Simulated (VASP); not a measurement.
# Al (Fm-3m) in VASP: a series of runs, part 2 of 2

VASP 6.6.1. Earlier steps stand in the parts before.

## Step 3: Grain boundary, PBE (two mirrored grains, two boundaries a cell)

Input file INCAR.step1:

```
SYSTEM = Al
PREC = Accurate
ENCUT = 360
EDIFF = 1E-7
ISMEAR = 1
SIGMA = 0.15
ALGO = Normal
LREAL = .FALSE.
LASPH = .TRUE.
NELM = 100
LWAVE = .FALSE.
LCHARG = .FALSE.
IBRION = 2
NSW = 30
ISIF = 3
EDIFFG = -0.005
KPAR = 4
```

Input file KPOINTS.step1:

```
k-points
0
Gamma
  14 14 14
```

Input file POSCAR.step1:

```
Al
1.0
    0.0000000000      2.0248050000      2.0248050000
    2.0248050000      0.0000000000      2.0248050000
    2.0248050000      2.0248050000      0.0000000000
Al
1
Direct
    0.0000000000      0.0000000000      0.0000000000
```

Input file INCAR.step2:

```
SYSTEM = Al
PREC = Accurate
ENCUT = 290
EDIFF = 1E-6
ISMEAR = 1
SIGMA = 0.15
ALGO = Normal
LREAL = .FALSE.
LASPH = .TRUE.
NELM = 100
LWAVE = .FALSE.
LCHARG = .FALSE.
KPAR = 4
```

Input file KPOINTS.step2:

```
k-points
0
Gamma
  17 17 17
```

Input file POSCAR.step2:

```
Al
1.0
    0.0000000000      2.0176216977      2.0176216977
    2.0176216977      0.0000000000      2.0176216977
    2.0176216977      2.0176216977      0.0000000000
Al
1
Direct
    0.0000000000      0.0000000000      0.0000000000
```

Input file INCAR.step3:

```
SYSTEM = Al
PREC = Accurate
ENCUT = 290
EDIFF = 1E-6
ISMEAR = 1
SIGMA = 0.15
ALGO = Normal
LREAL = Auto
LASPH = .TRUE.
NELM = 100
LWAVE = .FALSE.
LCHARG = .FALSE.
KPAR = 4
NCORE = 2
IBRION = 2
NSW = 50
ISIF = 3
LATTICE_CONSTRAINTS = .FALSE. .FALSE. .TRUE.
EDIFFG = -0.03
```

Input file KPOINTS.step3:

```
k-points
0
Gamma
  6 3 1
```

Input file POSCAR.step3:

```
Al
1.0
    4.0352433954      0.0000000000      0.0000000000
    0.0000000000      9.0230785378      0.0000000000
    0.0000000000      0.0000000000     18.5461570756
Al
40
Direct
    0.0000000000      0.9000000000      0.1459560360
    0.0000000000      0.8000000000      0.2919120710
    0.0000000000      0.7000000000      0.4378681070
    0.5000000000      0.9000000000      0.3892160950
    0.0000000000      0.6000000000      0.0973040240
    0.0000000000      0.5000000000      0.2432600590
    0.0000000000      0.4000000000      0.3892160950
    0.5000000000      0.8000000000      0.0486520120
    0.5000000000      0.7000000000      0.1946080470
    0.5000000000      0.6000000000      0.3405640830
    0.0000000000      0.3000000000      0.0486520120
    0.0000000000      0.2000000000      0.1946080470
    0.0000000000      0.1000000000      0.3405640830
    0.5000000000      0.5000000000      0.0000000000
    0.5000000000      0.4000000000      0.1459560360
    0.5000000000      0.3000000000      0.2919120710
    0.5000000000      0.2000000000      0.4378681070
    0.0000000000      0.0000000000      0.0000000000
    0.5000000000      0.1000000000      0.0973040240
    0.5000000000      0.0000000000      0.2432600590
    0.5000000000      0.5000000000      0.4865201180
    0.0000000000      0.0000000000      0.4865201180
    0.0000000000      0.9000000000      0.8405640830
    0.0000000000      0.8000000000      0.6946080470
    0.0000000000      0.7000000000      0.5486520120
    0.5000000000      0.9000000000      0.5973040240
    0.0000000000      0.6000000000      0.8892160950
    0.0000000000      0.5000000000      0.7432600590
    0.0000000000      0.4000000000      0.5973040240
    0.5000000000      0.8000000000      0.9378681070
    0.5000000000      0.7000000000      0.7919120710
    0.5000000000      0.6000000000      0.6459560360
    0.0000000000      0.3000000000      0.9378681070
    0.0000000000      0.2000000000      0.7919120710
    0.0000000000      0.1000000000      0.6459560360
    0.5000000000      0.4000000000      0.8405640830
    0.5000000000      0.3000000000      0.6946080470
    0.5000000000      0.2000000000      0.5486520120
    0.5000000000      0.1000000000      0.8892160950
    0.5000000000      0.0000000000      0.7432600590
```

Potentials or basis: VASP PAW PBE potentials, release 64 (Al).

Launch:

```bash
cat potpaw_PBE.64/Al/POTCAR > POTCAR
cp INCAR.step1 INCAR
cp KPOINTS.step1 KPOINTS
cp POSCAR.step1 POSCAR
mpirun -np 8 vasp_std > vasp.out
rm WAVECAR CHG
cp INCAR.step2 INCAR
cp KPOINTS.step2 KPOINTS
cp POSCAR.step2 POSCAR
mpirun -np 8 vasp_std > vasp.out
rm WAVECAR CHG
cp INCAR.step3 INCAR
cp KPOINTS.step3 KPOINTS
cp POSCAR.step3 POSCAR
mpirun -np 8 vasp_std > vasp.out
```

OUTCAR:

```text
SYSTEM = Al
   PREC = Accurate
   ENCUT = 290
   EDIFF = 1E-6
   ISMEAR = 1
   LREAL = Auto
   LASPH = .TRUE.
   NELM = 100
   IBRION = 2
   NSW = 50
   ISIF = 3
   EDIFFG = -0.03

 ion  position               nearest neighbor table
   1  0.000  0.900  0.146-   2 2.85  20 2.85  20 2.85  12 2.85   9 2.85   9 2.85   5 2.85  19 2.85
                            19 2.85   8 2.85   8 2.85  18 2.85
   2  0.000  0.800  0.292-   1 2.85   6 2.85  13 2.85  10 2.85  10 2.85  20 2.85  20 2.85   9 2.85
                             9 2.85   4 2.85   4 2.85   3 2.85
   3  0.000  0.700  0.438-  25 2.05  22 2.85  21 2.85  21 2.85   7 2.85   4 2.85   4 2.85  10 2.85
                            10 2.85   2 2.85
   4  0.500  0.900  0.389-  22 2.85  22 2.85  10 2.85  17 2.85   3 2.85   3 2.85  13 2.85  13 2.85
                             2 2.85   2 2.85  20 2.85
   5  0.000  0.600  0.097-   6 2.85   9 2.85   9 2.85   1 2.85  11 2.85  15 2.85  15 2.85   8 2.85
                             8 2.85  14 2.85  14 2.85
   6  0.000  0.500  0.243-   5 2.85  15 2.85  15 2.85   2 2.85  12 2.85  16 2.85   9 2.85   9 2.85
                            16 2.85  10 2.85  10 2.85   7 2.85
   7  0.000  0.400  0.389-  21 2.85  21 2.85  13 2.85   3 2.85  17 2.85  17 2.85  10 2.85  10 2.85
                            16 2.85  16 2.85   6 2.85
   8  0.500  0.800  0.049-  30 2.05   9 2.85  14 2.85  19 2.85  18 2.85  18 2.85   5 2.85   5 2.85
                             1 2.85   1 2.85
   9  0.500  0.700  0.195-   8 2.85   5 2.85   5 2.85  15 2.85   1 2.85   1 2.85  20 2.85   6 2.85
[... 49 lines left out ...]
  34  0.000  0.200  0.792-  35 2.85  28 2.85  23 2.85  36 2.85  36 2.85  40 2.85  40 2.85  37 2.85
                            37 2.85  39 2.85  39 2.85  33 2.85
  35  0.000  0.100  0.646-  34 2.85  40 2.85  40 2.85  24 2.85  37 2.85  37 2.85  29 2.85  26 2.85
                            26 2.85  38 2.85  38 2.85  22 3.09
  36  0.500  0.400  0.841-  39 2.85  31 2.85  34 2.85  34 2.85  27 2.85  27 2.85  28 2.85  28 2.85
                            33 2.85  33 2.85  37 2.85  14 3.09
  37  0.500  0.300  0.695-  38 2.85  29 2.85  29 2.85  32 2.85  35 2.85  35 2.85  40 2.85  28 2.85
                            28 2.85  34 2.85  34 2.85  36 2.85
  38  0.500  0.200  0.549-  17 2.05  37 2.85  26 2.85  29 2.85  29 2.85  35 2.85  35 2.85  21 2.94
                            22 2.94  22 2.94
  39  0.500  0.100  0.889-  36 2.85  30 2.85  33 2.85  33 2.85  23 2.85  23 2.85  34 2.85  34 2.85
                            40 2.85  18 3.02  18 3.02
  40  0.500  0.000  0.743-  26 2.85  35 2.85  35 2.85  37 2.85  31 2.85  34 2.85  24 2.85  34 2.85
                            24 2.85  23 2.85  23 2.85  39 2.85

  LATTYP: Found a simple orthorhombic cell.
 ALAT       =     4.0352433954
 B/A-ratio  =     2.2360679775
 C/A-ratio  =     4.5960442180

  Lattice vectors:

 A1 = (   4.0352433954,   0.0000000000,   0.0000000000)
 A2 = (   0.0000000000,   9.0230785378,   0.0000000000)
 A3 = (   0.0000000000,   0.0000000000,  18.5461570756)

Analysis of symmetry for initial positions (statically):
=====================================================================
 Subroutine PRICEL returns following result:

  LATTYP: Found a base centered orthorhombic cell.
 ALAT       =     4.0352433954
 B/A-ratio  =     2.2360679775
 C/A-ratio  =     4.5960442180

  Lattice vectors:

 A1 = (  -2.0176216977,   4.5115392689,   0.0000000000)
 A2 = (  -2.0176216977,  -4.5115392689,   0.0000000000)
 A3 = (   0.0000000000,   0.0000000000,  18.5461570756)

   2 primitive cells build up your supercell.

 Routine SETGRP: Setting up the symmetry group for a
 simple orthorhombic supercell.

 Subroutine GETGRP returns: Found  4 space group operations
 (whereof  2 operations were pure point group operations)
 out of a pool of  8 trial point group operations.

The static configuration has the point symmetry C_1h.
 The point group associated with its full space group is C_2h.

Analysis of symmetry for dynamics (positions and initial velocities):
=====================================================================
 Subroutine PRICEL returns following result:

  LATTYP: Found a base centered orthorhombic cell.
[... 166 lines left out ...]
   GGA     = PE    functional components
   LHFCALC =     F    Hartree Fock is set to
   AEXX    =    0.0000 exact exchange contribution
   IVDW    =     0    specifies the selected vdW correction
   LEPSILON=     F    determine dielectric tensor
   LRPA    =     F    only Hartree local field effects (RPA)

   CSHIFT  =0.1000    complex shift for real part using Kramers Kronig

   OMEGAMAX=  -1.0    maximum frequency
 conjugate gradient relaxation of ions
 non-spin polarized calculation
 Methfessel and Paxton  Order N= 1 SIGMA  =   0.15
  energy-cutoff  :      290.00
  volume of cell :      675.27
 maximum number of plane-waves:      7609
 NGX is ok and might be reduce to    24
   NGX = 11   NGY = 25   NGZ = 51

--------------------------------------- Ionic step        1  -------------------------------------------

 number of electron     119.9999999 magnetization

 Free energy of the ion-electron system (eV)
  ---------------------------------------------------
  ext. energy  EPLUGINS =         0.00000000
  ---------------------------------------------------
  free energy    TOTEN  =      -141.97098144 eV

  energy without entropy =     -141.94418368  energy(sigma->0) =     -141.96204885

 E-fermi :   7.6287     XC(G=0): -10.0843

 val. band max:        7.6169763284   @ k =   0.3333   0.0000   0.0000
 cond. band min:       7.6375162190   @ k =   0.0000   0.3333   0.0000
 fundamental gap:      0.0205398906
 Fermi energy:         7.6286764960

 k-point     1 :       0.0000    0.0000    0.0000
  band No.  band energies     occupation
      1      -3.3052      2.00000
      2      -3.0093      2.00000
      3      -2.6999      2.00000
      4      -1.6356      2.00000
      5      -1.5309      2.00000
      6      -1.5196      2.00000
[... 589 lines left out ...]
     71       8.7852     -0.00000
     72       8.7852     -0.00000
 [bands above 72 left out]

------------------------ aborting loop because EDIFF is reached ----------------------------------------

  FORCE on cell =-STRESS in cart. coord.  units (eV):
  Direction    XX          YY          ZZ          XY          YZ          ZX
  --------------------------------------------------------------------------------------
  -------------------------------------------------------------------------------------
  Total       -0.9611322     -7.5421698     50.0219730      0.0000000      0.5955333      0.0000000
  in kB       -2.2804225    -17.8948672    118.6842237      0.0000000      1.4129872      0.0000000
  external PRESSURE =      32.8363113 kB  Pullay stress =       0.0000000 kB
[... 203 lines left out ...]
  FREE ENERGIE OF THE ION-ELECTRON SYSTEM (eV)
  ---------------------------------------------------
  free  energy   TOTEN  =      -146.8677702730 eV

  energy  without entropy=     -146.8618397868  energy(sigma->0) =     -146.86579344

[... ionic steps 4 to 10 ...]

--------------------------------------- Ionic step       11  -------------------------------------------

 number of electron     119.9999999 magnetization

------------------------ aborting loop because EDIFF is reached ----------------------------------------
[... 143 lines left out ...]
--------------------------------------- Ionic step       13  -------------------------------------------

 number of electron     119.9999998 magnetization

 Free energy of the ion-electron system (eV)
  ---------------------------------------------------
  ext. energy  EPLUGINS =         0.00000000
  ---------------------------------------------------
  free energy    TOTEN  =      -147.02099843 eV

  energy without entropy =     -147.02402724  energy(sigma->0) =     -147.02200803

 E-fermi :   7.3506     XC(G=0):  -9.9613

 val. band max:        7.2966950380   @ k =   0.0000   0.0000   0.0000
 cond. band min:       7.3591408848   @ k =   0.3333   0.3333   0.0000
 fundamental gap:      0.0624458468
 Fermi energy:         7.3506301531

 k-point     1 :       0.0000    0.0000    0.0000
  band No.  band energies     occupation
      1      -3.4897      2.00000
      2      -3.2989      2.00000
      3      -2.7531      2.00000
      4      -2.0226      2.00000
      5      -1.7130      2.00000
      6      -1.6803      2.00000
[... 589 lines left out ...]
     71       8.3696     -0.00000
     72       8.3696     -0.00000
 [bands above 72 left out]

------------------------ aborting loop because EDIFF is reached ----------------------------------------

  FORCE on cell =-STRESS in cart. coord.  units (eV):
  Direction    XX          YY          ZZ          XY          YZ          ZX
  --------------------------------------------------------------------------------------
  -------------------------------------------------------------------------------------
  Total       -5.1382086    -12.8874757      0.2964254      0.0000000      0.0210246      0.0000000
  in kB      -11.7755571    -29.5350420      0.6793369      0.0000000      0.0481833      0.0000000
  external PRESSURE =     -13.5437541 kB  Pullay stress =       0.0000000 kB
[... 55 lines left out ...]
  FREE ENERGIE OF THE ION-ELECTRON SYSTEM (eV)
  ---------------------------------------------------
  free  energy   TOTEN  =      -147.0209984341 eV

  energy  without entropy=     -147.0240272366  energy(sigma->0) =     -147.02200803

 reached required accuracy - stopping structural energy minimisation
```

Run time: 3 min. Hardware: 8 MPI ranks of Intel Xeon 6975P-C (Granite Rapids), shared host; peak memory 0.3 GiB.

What came out:

- Relaxed volume: 17.48 Å³/atom
- Relaxed cell: a = 4.035 Å, b = 9.023 Å, c = 19.201 Å, α = 90.00°, β = 90.00°, γ = 90.00°
- Space group after relaxing (to 0.05 Å): Cmcm (No. 63)

The path:
```tsv
step	energy change (eV)	largest force (eV/Å)	pressure (GPa)	volume (Å³)
1	0.0000	6.5271	3.28	675.27
2	-4.3568	1.0272	-2.18	716.01
3	-4.8968	0.3079	-1.39	700.70
4	-4.8974	0.3184	-1.46	701.49
5	-4.9567	0.2381	-1.61	702.62
6	-5.0161	0.1447	-1.89	705.26
7	-5.0164	0.1389	-1.90	705.42
8	-5.0323	0.1084	-1.75	703.56
9	-5.0429	0.0594	-1.48	700.66
10	-5.0430	0.0654	-1.45	700.37
11	-5.0470	0.0382	-1.36	699.27
12	-5.0480	0.0309	-1.29	698.48
13	-5.0500	0.0243	-1.35	699.10
```

Final structure:
```cif
data_structure
_symmetry_space_group_name_H-M 'P 1'
_symmetry_Int_Tables_number 1
_cell_length_a 4.0352
_cell_length_b 9.0231
_cell_length_c 19.2007
_cell_angle_alpha 90.000
_cell_angle_beta 90.000
_cell_angle_gamma 90.000
_cell_volume 699.10
loop_
_atom_site_label
_atom_site_type_symbol
_atom_site_fract_x
_atom_site_fract_y
_atom_site_fract_z
_atom_site_occupancy
Al1 Al 0.00000 0.90095 0.14743 1
Al2 Al 0.00000 0.80131 0.28903 1
Al3 Al 0.00000 0.70070 0.42582 1
Al4 Al 0.50000 0.90157 0.38927 1
Al5 Al 0.00000 0.59843 0.09725 1
Al6 Al 0.00000 0.50000 0.24326 1
Al7 Al 0.00000 0.40157 0.38927 1
Al8 Al 0.50000 0.79930 0.06070 1
Al9 Al 0.50000 0.69869 0.19749 1
Al10 Al 0.50000 0.59905 0.33909 1
Al11 Al 0.00000 0.29930 0.06070 1
Al12 Al 0.00000 0.19869 0.19749 1
Al13 Al 0.00000 0.09905 0.33909 1
Al14 Al 0.50000 0.50084 0.99412 1
Al15 Al 0.50000 0.40095 0.14743 1
Al16 Al 0.50000 0.30131 0.28903 1
Al17 Al 0.50000 0.20070 0.42582 1
Al18 Al 0.00000 0.00084 0.99412 1
Al19 Al 0.50000 0.09843 0.09725 1
Al20 Al 0.50000 0.00000 0.24326 1
Al21 Al 0.50000 0.49916 0.49240 1
Al22 Al 0.00000 0.99916 0.49240 1
Al23 Al 0.00000 0.90107 0.83963 1
Al24 Al 0.00000 0.80120 0.69717 1
Al25 Al 0.00000 0.70078 0.55995 1
Al26 Al 0.50000 0.90147 0.59596 1
Al27 Al 0.00000 0.59853 0.89056 1
Al28 Al 0.00000 0.50000 0.74326 1
Al29 Al 0.00000 0.40147 0.59596 1
Al30 Al 0.50000 0.79922 0.92657 1
Al31 Al 0.50000 0.69880 0.78935 1
Al32 Al 0.50000 0.59893 0.64689 1
Al33 Al 0.00000 0.29922 0.92657 1
Al34 Al 0.00000 0.19880 0.78935 1
Al35 Al 0.00000 0.09893 0.64689 1
Al36 Al 0.50000 0.40107 0.83963 1
Al37 Al 0.50000 0.30120 0.69717 1
Al38 Al 0.50000 0.20078 0.55995 1
Al39 Al 0.50000 0.09853 0.89056 1
Al40 Al 0.50000 0.00000 0.74326 1
```

Caveat: the cutoff is under 1.25 times the usual one of these potentials, so pressure, stress and relaxed cells hold a basis-set (Pulay) error.
